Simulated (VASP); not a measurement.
# Co3Sn2S2 (R-3m) in VASP: single point with PBE

Aim: the single point of Co3Sn2S2 with PBE.

Everything below comes from runs of VASP 6.6.1. Logs are shortened: lines on timing, memory, paths and dates and some standing lists are left out, and cuts for length are marked.

## Step 1: The crystal as given

It takes space group R-3m (No. 166, trigonal). The conventional cell has a = 5.451 Å, b = 5.451 Å, c = 13.349 Å, α = 90.00°, β = 90.00°, γ = 120.00°. Co (site symmetry 2/m) has 2 S at 2.17 Å as nearest neighbours. Around Sn (site symmetry -3m) lie 6 Co at 2.73 Å and 2 S at 2.96 Å. Sn (site symmetry -3m) has 6 Co at 2.73 Å as nearest neighbours. S (site symmetry 3m) has 3 Co at 2.17 Å as nearest neighbours.

## Step 2: Single point, PBE

INCAR

```
  PREC = Accurate
  ENCUT = 520
  EDIFF = 1E-6
  ISMEAR = 0
  SIGMA = 0.05
  LREAL = F
  LASPH = T
  NELM = 100
  ALGO = Fast
  ISIF = 2
  LWAVE = F
  LCHARG = F
  GGA = PE
  NBANDS = 42
```

KPOINTS

```
Automatic mesh
0
Gamma
  8 8 8
```

POSCAR

```
Co3Sn2S2
1.0
    2.7254641785      1.5735474771      4.4496691446
   -2.7254641785      1.5735474771      4.4496691446
    0.0000000000     -3.1470949542      4.4496691446
Co Sn S
3 2 2
Direct
    0.0000000000      0.0000000000      0.5000000000
    0.5000000000      0.0000000000      0.0000000000
    0.0000000000      0.5000000000      0.0000000000
    0.5000000000      0.5000000000      0.5000000000
    0.0000000000      0.0000000000      0.0000000000
    0.2785616057      0.2785616057      0.2785616057
    0.7214383943      0.7214383943      0.7214383943
```

Potentials or basis: VASP PAW PBE potentials, release 64 (Co, Sn_d, S).

Command:

```console
$ cat potpaw_PBE.64/Co/POTCAR potpaw_PBE.64/Sn_d/POTCAR potpaw_PBE.64/S/POTCAR > POTCAR
$ mpirun -np 1 vasp_std > vasp.out
```

OUTCAR:

```text
PREC = Accurate
   ENCUT = 520
   EDIFF = 1E-6
   ISMEAR = 0
   LREAL = F
   LASPH = T
   NELM = 100
   ISIF = 2
   GGA = PE

 ion  position               nearest neighbor table
   1  0.000  0.000  0.500-   6 2.17   7 2.17   5 2.73   5 2.73   3 2.73   2 2.73   3 2.73   2 2.73
                             4 2.73   4 2.73
   2  0.500  0.000  0.000-   6 2.17   7 2.17   5 2.73   5 2.73   4 2.73   4 2.73   1 2.73   1 2.73
                             3 2.73   3 2.73
   3  0.000  0.500  0.000-   6 2.17   7 2.17   5 2.73   5 2.73   4 2.73   1 2.73   1 2.73   4 2.73
                             2 2.73   2 2.73
   4  0.500  0.500  0.500-   2 2.73   3 2.73   2 2.73   3 2.73   1 2.73   1 2.73   6 2.96   7 2.96

   5  0.000  0.000  0.000-   1 2.73   1 2.73   3 2.73   2 2.73   3 2.73   2 2.73   7 3.23   6 3.23
                             7 3.23   6 3.23   7 3.23   6 3.23
   6  0.279  0.279  0.279-   1 2.17   2 2.17   3 2.17   4 2.96   5 3.23   5 3.23   5 3.23
   7  0.721  0.721  0.721-   1 2.17   2 2.17   3 2.17   4 2.96   5 3.23   5 3.23   5 3.23

  LATTYP: Found a trigonal (rhomboedric) cell.
 ALAT       =     5.4501157921
 COS(alpha) =     0.4998508976

  Lattice vectors:

 A1 = (   2.7254641785,   1.5735474771,   4.4496691446)
 A2 = (  -2.7254641785,   1.5735474771,   4.4496691446)
 A3 = (   0.0000000000,  -3.1470949542,   4.4496691446)

Analysis of symmetry for initial positions (statically):
=====================================================================
 Subroutine PRICEL returns:
 Original cell was already a primitive cell.

 Routine SETGRP: Setting up the symmetry group for a
 trigonal (rhombohedral) supercell.

 Subroutine GETGRP returns: Found 12 space group operations
 (whereof 12 operations were pure point group operations)
 out of a pool of 12 trial point group operations.

The static configuration has the point symmetry D_3d.

Analysis of symmetry for dynamics (positions and initial velocities):
=====================================================================
 Subroutine PRICEL returns:
 Original cell was already a primitive cell.

 Routine SETGRP: Setting up the symmetry group for a
 trigonal (rhombohedral) supercell.

 Subroutine GETGRP returns: Found 12 space group operations
 (whereof 12 operations were pure point group operations)
 out of a pool of 12 trial point group operations.

The dynamic configuration has the point symmetry D_3d.

 Subroutine INISYM returns: Found 12 space group operations
 (whereof 12 operations are pure point group operations),
 and found     1 'primitive' translations

[... 111 lines left out ...]
   ISYM   =      2    0-nonsym 1-usesym 2-fastsym
   POTIM  = 0.5000    time-step for ionic-motion
   TEBEG  =    0.0;   TEEND  =   0.0 temperature during run
   PSTRESS=    0.0 pullay stress
   NELECT =      67.0000    total number of electrons
   NUPDOWN=      -1.0000    fix difference up-down
   EMIN   =  10.00;   EMAX   =-10.00  energy-range for DOS
   EFERMI =   0.00;   METHOD = LEGACY
   ISMEAR =     0;   SIGMA  =   0.05  broadening in eV -4-tet -1-fermi 0-gaus
   EFERMI_NEDOS =   21; number of points for ismear=-14 and -15
   IALGO  =     68    algorithm
   IMIX   =      4    mixing-type and parameters
     AMIX     =   0.40;   BMIX     =  1.00
     AMIX_MAG =   1.60;   BMIX_MAG =  1.00
  volume/ion in A,a.u.               =      16.36       110.38
  Fermi-wavevector in a.u.,A,eV,Ry     =   1.369304  2.587610 25.510849  1.874994
  Thomas-Fermi vector in A             =   2.495192
   LORBIT       =      0    0 simple, 1 ext, 2 COOP (PROOUT), +10 PAW based schemes
   GGA     = PE    functional components
   LHFCALC =     F    Hartree Fock is set to
   AEXX    =    0.0000 exact exchange contribution
   IVDW    =     0    specifies the selected vdW correction
   LEPSILON=     F    determine dielectric tensor
   LRPA    =     F    only Hartree local field effects (RPA)
 non-spin polarized calculation
 RMM-DIIS sequential band-by-band and
 Gauss-broadening in eV      SIGMA  =   0.05
  energy-cutoff  :      520.00
  volume of cell :      114.50
 maximum number of plane-waves:      3119
 NGX is ok and might be reduce to    42
   NGX = 21   NGY = 21   NGZ = 21

 number of electron      66.9999971 magnetization

 Free energy of the ion-electron system (eV)
  ---------------------------------------------------
  ext. energy  EPLUGINS =         0.00000000
  ---------------------------------------------------
  free energy    TOTEN  =       -39.39829418 eV

  energy without entropy =      -39.38692108  energy(sigma->0) =      -39.39260763

 E-fermi :   9.0581     XC(G=0): -11.4751

 val. band max:        9.0536161126   @ k =   0.3750   0.2500   0.2500
 cond. band min:       9.0597636299   @ k =  -0.3750  -0.3750   0.1250
 fundamental gap:      0.0061475174
 Fermi energy:         9.0580828046

 k-point     1 :       0.0000    0.0000    0.0000
  band No.  band energies     occupation
      1     -12.6771      2.00000
      2     -12.6771      2.00000
      3     -12.6530      2.00000
      4     -12.5949      2.00000
      5     -12.5949      2.00000
      6     -12.5566      2.00000
[... 1069 lines left out ...]
     41      12.6669      0.00000
     42      14.2759      0.00000

 [... further k-points ...]

------------------------ aborting loop because EDIFF is reached ----------------------------------------

  FORCE on cell =-STRESS in cart. coord.  units (eV):
  Direction    XX          YY          ZZ          XY          YZ          ZX
  --------------------------------------------------------------------------------------
  -------------------------------------------------------------------------------------
  Total       -2.5823567     -2.5823567     -2.5453944      0.0000000      0.0000000     -0.0000000
  in kB      -36.1349541    -36.1349541    -35.6177404      0.0000000      0.0000000     -0.0000000
  external PRESSURE =     -35.9625496 kB  Pullay stress =       0.0000000 kB

 VOLUME and BASIS-vectors are now :
 -----------------------------------------------------------------------------
  energy-cutoff  :      520.00
  volume of cell :      114.50
      direct lattice vectors                 reciprocal lattice vectors
     2.725464178  1.573547477  4.449669145     0.183454989  0.105917787  0.074911937
    -2.725464178  1.573547477  4.449669145    -0.183454989  0.105917787  0.074911937
     0.000000000 -3.147094954  4.449669145     0.000000000 -0.211835574  0.074911937

 POSITION                                       TOTAL-FORCE (eV/Angst)
 -----------------------------------------------------------------------------------
      0.00000     -1.57355      2.22483        -0.000000     -0.000000     -0.000000
      1.36273      0.78677      2.22483        -0.000000     -0.000000     -0.000000
     -1.36273      0.78677      2.22483         0.000000      0.000000      0.000000
      0.00000      0.00000      6.67450         0.000000     -0.000000     -0.000000
      0.00000      0.00000      0.00000        -0.000000      0.000000      0.000000
      0.00000      0.00000      3.71852        -0.000000      0.000000     -0.009396
      0.00000      0.00000      9.63049        -0.000000     -0.000000      0.009396
 -----------------------------------------------------------------------------------
    total drift:                               -0.000000      0.000000     -0.000000

  FREE ENERGIE OF THE ION-ELECTRON SYSTEM (eV)
  ---------------------------------------------------
  free  energy   TOTEN  =       -39.3982941843 eV

  energy  without entropy=      -39.3869210763  energy(sigma->0) =      -39.39260763
```

OSZICAR:

```text
N       E                     dE             d eps       ncg     rms          rms(c)
DAV:   1     0.666818802491E+03    0.66682E+03   -0.29876E+04  5560   0.223E+03
DAV:   2     0.652614748729E+02   -0.60156E+03   -0.58147E+03  5460   0.561E+02
DAV:   3    -0.349631662674E+02   -0.10022E+03   -0.95953E+02  5858   0.210E+02
DAV:   4    -0.422898687734E+02   -0.73267E+01   -0.71613E+01  6502   0.575E+01
DAV:   5    -0.425550520225E+02   -0.26518E+00   -0.26437E+00  6994   0.107E+01    0.212E+01
RMM:   6    -0.486067574317E+02   -0.60517E+01   -0.56355E+01  5943   0.543E+01    0.264E+01
RMM:   7    -0.395681114303E+02    0.90386E+01   -0.18109E+01  5597   0.331E+01    0.718E+00
RMM:   8    -0.394016525257E+02    0.16646E+00   -0.14064E+00  6070   0.510E+00    0.217E+00
RMM:   9    -0.393995787268E+02    0.20738E-02   -0.30423E-01  7838   0.356E+00    0.551E-01
RMM:  10    -0.393984767990E+02    0.11019E-02   -0.50628E-02  8297   0.128E+00    0.329E-01
RMM:  11    -0.393984418090E+02    0.34990E-04   -0.18348E-02  8396   0.615E-01    0.127E-01
RMM:  12    -0.393981758817E+02    0.26593E-03   -0.24182E-03  8150   0.315E-01    0.116E-01
RMM:  13    -0.393982891358E+02   -0.11325E-03   -0.10129E-03  9204   0.149E-01    0.554E-02
RMM:  14    -0.393982871091E+02    0.20267E-05   -0.33752E-04  7851   0.866E-02    0.153E-02
RMM:  15    -0.393982925393E+02   -0.54302E-05   -0.91666E-05  9038   0.475E-02    0.168E-02
RMM:  16    -0.393982937024E+02   -0.11630E-05   -0.16792E-05  7879   0.200E-02    0.165E-02
RMM:  17    -0.393982941843E+02   -0.48195E-06   -0.44315E-06  5052   0.111E-02
   1 F= -.39398294E+02 E0= -.39392608E+02  d E =-.113731E-01
```

stdout:

```text
POSCAR found type information on POSCAR CoSnS
 POSCAR found :  3 types and       7 ions
 scaLAPACK will be used
 LDA part: xc-table for (Slater+PW92), standard interpolation
 POSCAR, INCAR and KPOINTS ok, starting setup
 FFT: planning ... GRIDC
 FFT: planning ... GRID_SOFT
 FFT: planning ... GRID
 WAVECAR not read
 entering main loop
WARNING in EDDRMM: call to ZHEGV failed, returncode =   6  3     33
```

It took 7 min on 1 thread of Intel Xeon Platinum 8488C (Sapphire Rapids), shared host; peak memory 0.43 GiB.

What came out:

```
Free energy            : -39.3983 eV
Pressure               : -3.6 GPa
Largest force          : 0.009 eV/Å
Band gap on the k mesh : none (metal or under the smearing width)
```

Forces on the atoms (eV/Å):
```
Co   0.000  0.000  0.000
Co   0.000  0.000  0.000
Co   0.000  0.000  0.000
Sn   0.000  0.000  0.000
Sn   0.000  0.000  0.000
S    0.000  0.000 -0.009
S    0.000  0.000  0.009
```

Levels at points of the mesh, in eV from the Fermi level:
```tsv
k point	band 30	band 31	band 32	band 33	band 34	band 35	band 36	band 37	band 38	band 39
(0.00, 0.00, 0.00)	-1.31	-0.87	-0.77	-0.77	-0.06	0.15	0.23	0.23	0.63	3.17
(0.50, 0.00, 0.00)	-0.98	-0.83	-0.76	-0.38	0.16	0.31	0.42	1.53	1.83	2.30
(0.50, 0.50, 0.00)	-0.95	-0.91	-0.85	-0.73	-0.07	0.51	1.00	2.27	2.34	3.27
(0.50, 0.50, 0.50)	-0.81	-0.81	-0.37	-0.37	-0.06	0.38	0.38	1.24	2.31	3.33
```

Caveat: the run has no spin polarisation.
